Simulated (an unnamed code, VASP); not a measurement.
**Li2Gd2Al8ZnSi17O51 in two plane-wave programs**

One calculation is typed for both programs; each brings its own data sets. How far apart do they land? Of the first pair: The structure shown is frame 23 of the unnamed code's trajectory.

Program: the unnamed code. Level of theory: plane waves, with VASP 6.6.1 beside it; PBE. Results are calculated unless marked as measured.

**1. The starting structure**

The cell holds 81 atoms: 17 Si, 8 Al, 2 Li, 1 Zn, 2 Gd and 51 O. Cell: a = 10.138 Å, b = 10.138 Å, c = 10.138 Å, α = 90.0°, β = 90.0°, γ = 90.0°. As first built, before any earlier steps moved the atoms or strained the cell (in the runner's words): 81 atoms (17 Si, 8 Al, 2 Li, 1 Zn, 2 Gd, 51 O) placed at random at 2.84 g/cm^3, melted at 4000 K for 10 ps at fixed volume with the Morse and Coulomb pair potential with partial charges (Pedone, Malavasi, Menziani, Cormack and Segre, J. Phys. Chem. B 110, 11780 (2006)). Quenched from 4000 K to 300 K at 50 K/ps and fixed volume, held 10 ps at zero pressure.

**2. The unnamed code: dynamics, PBE**

The unnamed code runs on its default PAW (the set named soft_2) files.

One frame of this run of dynamics is then solved in both programs, so the motion causes no difference.

input.yaml reads:

```yaml
crystal:
  lattice:
    - [10.13751, 0.0, 0.0]
    - [0.0, 10.13751, 0.0]
    - [0.0, 0.0, 10.13751]
  atoms:
    - { symbol: Si, position: [0.65681, 0.98492, 0.30494] }
    - { symbol: Si, position: [0.76844, 0.95422, 0.02236] }
    - { symbol: Si, position: [0.15027, 0.25542, 0.54896] }
    - { symbol: Si, position: [0.76454, 0.15833, 0.5319] }
    - { symbol: Si, position: [0.99905, 0.62851, 0.88054] }
    - { symbol: Si, position: [0.03525, 0.27189, 0.25755] }
    - { symbol: Si, position: [0.76806, 0.735, 0.68661] }
    - { symbol: Si, position: [0.19356, 0.24828, 0.99001] }
    - { symbol: Si, position: [0.06528, 0.71266, 0.16848] }
    - { symbol: Si, position: [0.40463, 0.4009, 0.49981] }
    - { symbol: Si, position: [0.23742, 0.79117, 0.76764] }
    - { symbol: Si, position: [0.6957, 0.18689, 0.82237] }
    - { symbol: Si, position: [0.94472, 0.68472, 0.43459] }
    - { symbol: Si, position: [0.51193, 0.43687, 0.22443] }
    - { symbol: Si, position: [0.01908, 0.98155, 0.57805] }
    - { symbol: Si, position: [0.35406, 0.98644, 0.94622] }
    - { symbol: Si, position: [0.79861, 0.41701, 0.37104] }
    - { symbol: Al, position: [0.29322, 0.95578, 0.49595] }
    - { symbol: Al, position: [0.05126, 0.99556, 0.88426] }
    - { symbol: Al, position: [0.08897, 0.97754, 0.29435] }
    - { symbol: Al, position: [0.46833, 0.36178, 0.94267] }
    - { symbol: Al, position: [0.56014, 0.98851, 0.70215] }
    - { symbol: Al, position: [0.36542, 0.9243, 0.23301] }
    - { symbol: Al, position: [0.25053, 0.64468, 0.37856] }
    - { symbol: Al, position: [0.98196, 0.31999, 0.81025] }
    - { symbol: Li, position: [0.38904, 0.18467, 0.23654] }
    - { symbol: Li, position: [0.75566, 0.74722, 0.19621] }
    - { symbol: Zn, position: [0.61758, 0.46329, 0.73715] }
    - { symbol: Gd, position: [0.49836, 0.70098, 0.99624], spin: 7.0 }
    - { symbol: Gd, position: [0.51413, 0.72689, 0.49825], spin: 7.0 }
    - { symbol: O, position: [0.86572, 0.68283, 0.8023] }
    - { symbol: O, position: [0.11983, 0.70265, 0.8098] }
    - { symbol: O, position: [0.6459, 0.82987, 0.352] }
    - { symbol: O, position: [0.75546, 0.985, 0.1817] }
    - { symbol: O, position: [0.26434, 0.0341, 0.32291] }
    - { symbol: O, position: [0.56327, 0.26974, 0.84222] }
    - { symbol: O, position: [0.90317, 0.09355, 0.55821] }
    - { symbol: O, position: [0.92418, 0.95736, 0.98271] }
    - { symbol: O, position: [0.29309, 0.31316, 0.55752] }
    - { symbol: O, position: [0.21859, 0.9267, 0.8757] }
    - { symbol: O, position: [0.23329, 0.84741, 0.62297] }
    - { symbol: O, position: [0.78569, 0.30306, 0.48082] }
    - { symbol: O, position: [0.45865, 0.0115, 0.83306] }
    - { symbol: O, position: [0.99711, 0.95175, 0.72654] }
    - { symbol: O, position: [0.05746, 0.31484, 0.65832] }
    - { symbol: O, position: [0.10856, 0.29366, 0.40046] }
    - { symbol: O, position: [0.29032, 0.1193, 0.01049] }
    - { symbol: O, position: [0.00665, 0.46756, 0.874] }
    - { symbol: O, position: [0.54978, 0.50782, 0.91829] }
    - { symbol: O, position: [0.5106, 0.02064, 0.25066] }
    - { symbol: O, position: [0.3267, 0.80143, 0.36745] }
    - { symbol: O, position: [0.67654, 0.86104, 0.70879] }
    - { symbol: O, position: [0.82002, 0.26916, 0.79825] }
    - { symbol: O, position: [0.67642, 0.12282, 0.66801] }
    - { symbol: O, position: [0.46307, 0.9562, 0.56063] }
    - { symbol: O, position: [0.86534, 0.7705, 0.54977] }
    - { symbol: O, position: [0.12918, 0.86634, 0.17752] }
    - { symbol: O, position: [0.05769, 0.92129, 0.44341] }
    - { symbol: O, position: [0.29038, 0.34557, 0.92895] }
    - { symbol: O, position: [0.43019, 0.36307, 0.34509] }
    - { symbol: O, position: [0.09333, 0.64479, 0.46829] }
    - { symbol: O, position: [0.90591, 0.35776, 0.25988] }
    - { symbol: O, position: [0.66885, 0.62452, 0.64068] }
    - { symbol: O, position: [0.70952, 0.06747, 0.92415] }
    - { symbol: O, position: [0.07424, 0.18513, 0.89882] }
    - { symbol: O, position: [0.52262, 0.39937, 0.59145] }
    - { symbol: O, position: [0.46354, 0.58194, 0.1981] }
    - { symbol: O, position: [0.38827, 0.88562, 0.05911] }
    - { symbol: O, position: [0.69823, 0.07904, 0.41317] }
    - { symbol: O, position: [0.01316, 0.67899, 0.03051] }
    - { symbol: O, position: [0.36677, 0.5575, 0.47541] }
    - { symbol: O, position: [0.69593, 0.81876, 0.01795] }
    - { symbol: O, position: [0.6634, 0.44456, 0.29368] }
    - { symbol: O, position: [0.1253, 0.28584, 0.12464] }
    - { symbol: O, position: [0.00804, 0.11644, 0.26378] }
    - { symbol: O, position: [0.37365, 0.73542, 0.81003] }
    - { symbol: O, position: [0.94253, 0.73532, 0.27326] }
    - { symbol: O, position: [0.50084, 0.33398, 0.10962] }
    - { symbol: O, position: [0.16372, 0.09101, 0.57854] }
    - { symbol: O, position: [0.86451, 0.54778, 0.41904] }
    - { symbol: O, position: [0.16846, 0.61714, 0.22779] }
magnetization:
  spin_polarized: true
kpoints:
  mp_grid: { grid: [1, 1, 1] }
hamiltonian:
  xc: pbe
scf:
  occupations: { method: fermi_dirac, width: 0.05 }
output:
  forces: true
md:
  timestep: 1.0
  n_steps: 70
  ensemble: nvt_nose_hoover
  temperature: 900
  initial_velocities: maxwell_boltzmann
  seed: 2776
```

Started as:

```
> dft run input.yaml --threads 4 --pin off --max-ram 8192MiB --backend cpu --events-out ev --progress --plain --runs-dir out
```

Numbers of over 12 decimals in the logs are rounded to 6 here.

The log of the run:

```text
Warning: md: disabling space-group detection — thermal motion breaks the input geometry's symmetry, so no spatial operation reduces the k-mesh or symmetrises the density; time reversal is kept, so that k and −k are solved as one point where they differ and the mesh holds both, and exact exchange and, on two spinor components, a DFT+U term hold to it where the run has them: on two components no moment then forms, and  [...]
Engine: dft, aarch64-unknown-linux-gnu
Pseudopotentials: kind: paw
Pseudopotential: Si, paw, valence charge 4, recommended cutoff 420 eV (normal), Si.paw
Pseudopotential: Al, paw, valence charge 3, recommended cutoff 420 eV (normal), Al.paw
Pseudopotential: Li, paw, valence charge 3, recommended cutoff 420 eV (normal), Li.paw
Pseudopotential: Zn, paw, valence charge 12, recommended cutoff 420 eV (normal), Zn.paw
Pseudopotential: Gd, paw, valence charge 18, recommended cutoff 420 eV (normal), Gd.paw
Pseudopotential: O, paw, valence charge 6, recommended cutoff 420 eV (normal), O.paw
Functional definition: PBE
  parameter kappa = 0.804
  parameter beta = 0.066725
  exchange = pbe_x(kappa = kappa, mu = beta*pi^2/3)
  correlation = pbe_c(beta = beta)
Crystal: 81 atoms, lattice volume = 1041.823 Å³
Basis set: ecut = 420 eV, 20341 PW (Γ), exchange–correlation on 144×144×144 points (8 copies of the dense FFT grid, shifted against one another)
Bands: 314, of which v1, the nominal top of the filled ones, is band 226 counted from 1 (225 counted from 0)
Symmetry: 1 space group operations
k-points: 1
Non-local potential: Si, projectors of the file, l = 0: 2, l = 1: 2, l = 2: 2
Non-local potential: Al, projectors of the file, l = 0: 2, l = 1: 2, l = 2: 1
Non-local potential: Li, projectors of the file, l = 0: 3, l = 1: 2, l = 2: 1
Non-local potential: Zn, projectors of the file, l = 0: 2, l = 1: 2, l = 2: 3, l = 3: 1
Non-local potential: Gd, projectors of the file, l = 0: 3, l = 1: 2, l = 2: 2, l = 3: 3
Non-local potential: O, projectors of the file, l = 0: 2, l = 1: 2, l = 2: 1
PAW form: soft (Blöchl's): semilocal exchange-correlation on the pseudo side does not see the compensation charge
PAW one-centre angular grid: Si, 110 points (default); XC on 64 Gauss nodes
PAW one-centre angular grid: Al, 110 points (default); XC on 64 Gauss nodes
PAW one-centre angular grid: Li, 110 points (default); XC on 64 Gauss nodes
PAW one-centre angular grid: Zn, 590 points (default); XC on 64 Gauss nodes
PAW one-centre angular grid: Gd, 590 points (default); XC on 64 Gauss nodes
PAW one-centre angular grid: O, 110 points (default); XC on 64 Gauss nodes
Initial density: superposition of atomic densities (chi_scale 0.1, normalization cell, long waves 27 % of neutral atoms (reshape's long-wave potential 1.27 eV rms, cloud 2.62 Å wide))
Starting moments: Σ|m| = 14 μB on 2 of 81 sites
Initial wavefunctions: pseudopotential atomic-orbital guess
Functional: x = pbe(κ = 0.804, μ = 0.219515), c = pbe(β = 0.066725)
SCF iter   1: F=—  HF=-66698.672621 eV  |F-HF|=—  |Δ(HF+E_count)|=         —  Δρ=2.29e-1 (↑9.39e-2 ↓2.29e-1)  dr2=1.89e3  dr2_m=5.51e1  M=0.269 μB ∫|m|=2.032 μB  β_m=0.02  ethr=3.10e-3  ⟨swp⟩=6.5  Hψ=2535  notcnv=0  defer=128
Mixer restart at iter 1: flushing history
preconditioner: auto → Kerker (q_TF=auto, 2.374 Å⁻¹)  [metal: Δε(μ)=0.089 eV  Ē_g=15.877 eV  σ=0.050 eV  W_gap=0.37  n_scr=250 (ndim 8)  ℏωp=24.0 eV  f_vac=0.056  D(μ)=37.96/eV (n_scr^D=304)]
spin=Collinear: Kerker preconditioning applied to the charge; magnetization (m = ρ↑ − ρ↓) channel mixes plain (no charge-response kernel on spin).
SCF iter   2: F=—  HF=-66664.809649 eV  |F-HF|=—  |Δ(HF+E_count)|=    3.39e1  Δρ=2.21e-1 (↑8.90e-2 ↓2.21e-1)  dr2=1.75e3  dr2_m=5.24e1  M=0.046 μB ∫|m|=1.583 μB  β_m=0.02  ethr=3.10e-3  ⟨swp⟩=2.5  Hψ=1205  notcnv=0  defer=142
Mixer restart at iter 2: flushing history
SCF iter   3: F=—  HF=-66634.397303 eV  |F-HF|=—  |Δ(HF+E_count)|=    3.04e1  Δρ=2.12e-1 (↑8.45e-2 ↓2.12e-1)  dr2=1.64e3  dr2_m=4.93e1  M=0.040 μB ∫|m|=1.363 μB  β_m=0.02  ethr=3.10e-3  ⟨swp⟩=2.5  Hψ=1080  notcnv=0  defer=144
Mixer restart at iter 3: flushing history
SCF iter   4: F=—  HF=-66607.042087 eV  |F-HF|=—  |Δ(HF+E_count)|=    2.74e1  Δρ=2.04e-1 (↑8.01e-2 ↓2.04e-1)  dr2=1.55e3  dr2_m=4.62e1  M=0.039 μB ∫|m|=1.208 μB  β_m=0.03  ethr=3.10e-3  ⟨swp⟩=2.5  Hψ=1068  notcnv=0  defer=144
Mixer restart at iter 4: flushing history
[...]
SCF converged after 9 iterations
Magnetization: 14.0000 μB (233.0000 up, 219.0000 down)
Absolute magnetization: 14.0594 μB (∫|ρ↑−ρ↓|, with the PAW one-centre terms)
Spin contamination: 0.0144 ħ² per cell (⟨S²⟩ above its minimum at these occupations)
Per-site moments (μB) at R_I (Å): [(0.000114695, 0.663336), (2.29971578093385e-5, 0.676589), (5.7723626739797016e-8, 0.626826), (2.399030143177851e-6, 0.628464), (-3.900115959428508e-6, 0.651304), (6.255545531308534e-8, 0.644698), (-1.1147069692324276e-5, 0.645296), (-2.6665272475448595e-6, 0.654681), (-8.844065266676502e-7, 0.646219), (8.57669917489368e-5, 0.659097), (-2.309680339316837e-5, 0.627430), (8.55708695220 [...]
Free energy (F): -66527.012590 eV
Harris-Foulkes:  -66527.012590 eV  (|F-HF|=2.12e-8)
Internal energy: -66527.012590 eV  (E = F + TS)
E sigma→0 (E₀):  -66527.012590 eV
Fermi energy:    5.183236 eV
--- Per-component energies (eV) ---
  E_band       = -1767.828541
  E_kinetic    = 11039.069174
  E_local      = -34067.466106  (includes V_loc(G=0)·N_el)
  E_nonlocal   = 4070.897240
  E_hartree    = 13121.199747
  E_xc         = -5689.060480
  E_vxc        = -6472.956819  (∫ρ·V_xc dr)
  E_paw        = -35334.784840  (= ΣΔE_a)
  E_vpaw       = -2579.904129  (= ΣTr[D̂ρ^β])
  E_aug_tail   = 0.129178  (compensation charges beyond the density's cutoff)
  E_ewald      = -19666.996504
  E_smearing   = -0.000000  (= −TS)
  E_closure    = 0.000000  (closes the sum)
  Σ components = -66527.012590   (vs F -66527.012590, Δ=0.00e0)
--- Forces (eV/Å), atoms counted from 1 ---
  atom   1  Si    -0.41231351    -1.42760320    -1.20247901
  atom   2  Si     1.72877071     0.67185968     2.04806458
  atom   3  Si     1.71641484     0.60437316     5.87887119
  atom   4  Si    -2.43513141     2.07637494     0.41046486
  atom   5  Si    -1.73784333    -0.31512682     0.81866731
  atom   6  Si     2.31063532     0.91555164    -0.99730439
  atom   7  Si     1.12284282     1.25573209    -3.25556518
  atom   8  Si    -0.50255353     0.39095212    -1.35557530
  atom   9  Si    -3.79455852    -3.35001347    -0.92768241
  atom  10  Si     0.47117441    -1.42231753     0.81351136
  atom  11  Si    -2.56432704    -1.28661377     0.49127107
  atom  12  Si    -2.37429139    -1.04172057    -1.85876877
  atom  13  Si    -1.76191349     0.89553575     0.54990630
  atom  14  Si    -2.14146729    -2.63538700     1.05989093
  atom  15  Si     2.71772004     0.55573704    -4.43095992
  atom  16  Si    -0.29458300     1.03824736    -0.96763880
  atom  17  Si     0.11186255    -0.19874960     2.07289986
  atom  18  Al     2.27277117     0.95577893    -0.36243441
  atom  19  Al    -1.47616934     0.35149235    -0.24994318
  atom  20  Al    -0.89256018     3.23685171     1.82791664
  atom  21  Al     0.75617780    -0.72124232    -0.21259840
  atom  22  Al     1.42744539    -0.68769873    -0.99519139
  atom  23  Al     1.28671451     0.77618798     2.10930117
  atom  24  Al    -0.53289757     0.31613991    -0.31256427
[...]
atom  74  O     -1.39143432     0.44580493     1.65653678
  atom  75  O     -0.31837911    -3.02464449     0.96642518
  atom  76  O      4.15555031    -1.12721386     1.84891841
  atom  77  O     -1.16334280     0.21884145    -1.83655020
  atom  78  O      1.04290243     2.22902662    -1.27537997
  atom  79  O     -0.68570550    -0.54239126    -0.21534210
  atom  80  O      0.29258416    -0.03914878    -0.23129106
  atom  81  O      1.43704080    -1.33019730     0.74477941
  max |Σ_I F_I| component: 3.80e-5 eV/Å
--- MD trajectory: 70 steps, t = 0.0 → 70.0 fs ---
  final state: T = 818.7 K   F+E_penalty+E_count = -66527.01259021 eV   E_kin = 8.465686 eV
  conserved energy: peak-to-peak 1.634e-2 eV (2.017e-4 eV/atom) over 70.0 fs
```

Run time: 23 min. Hardware: 4 threads of Arm Neoverse N1, shared host; peak memory 2.3 GiB.

[end of part 1 of 3]

[Lines on the potential files, build, host, timing and source positions are cut from VASP's logs without a mark.]

[Logs are printed without paths, hosts, clocks, repeated set-up lines and the standing remarks that a program may print on its own settings, such as how far it seeks lower states.]

[Hosts, paths, dates, database ids (printed as entryN), source tags and the programs' standing remarks are cut or masked in the printed files.]

[VASP runs that did not converge can be left out without a line of their own.]
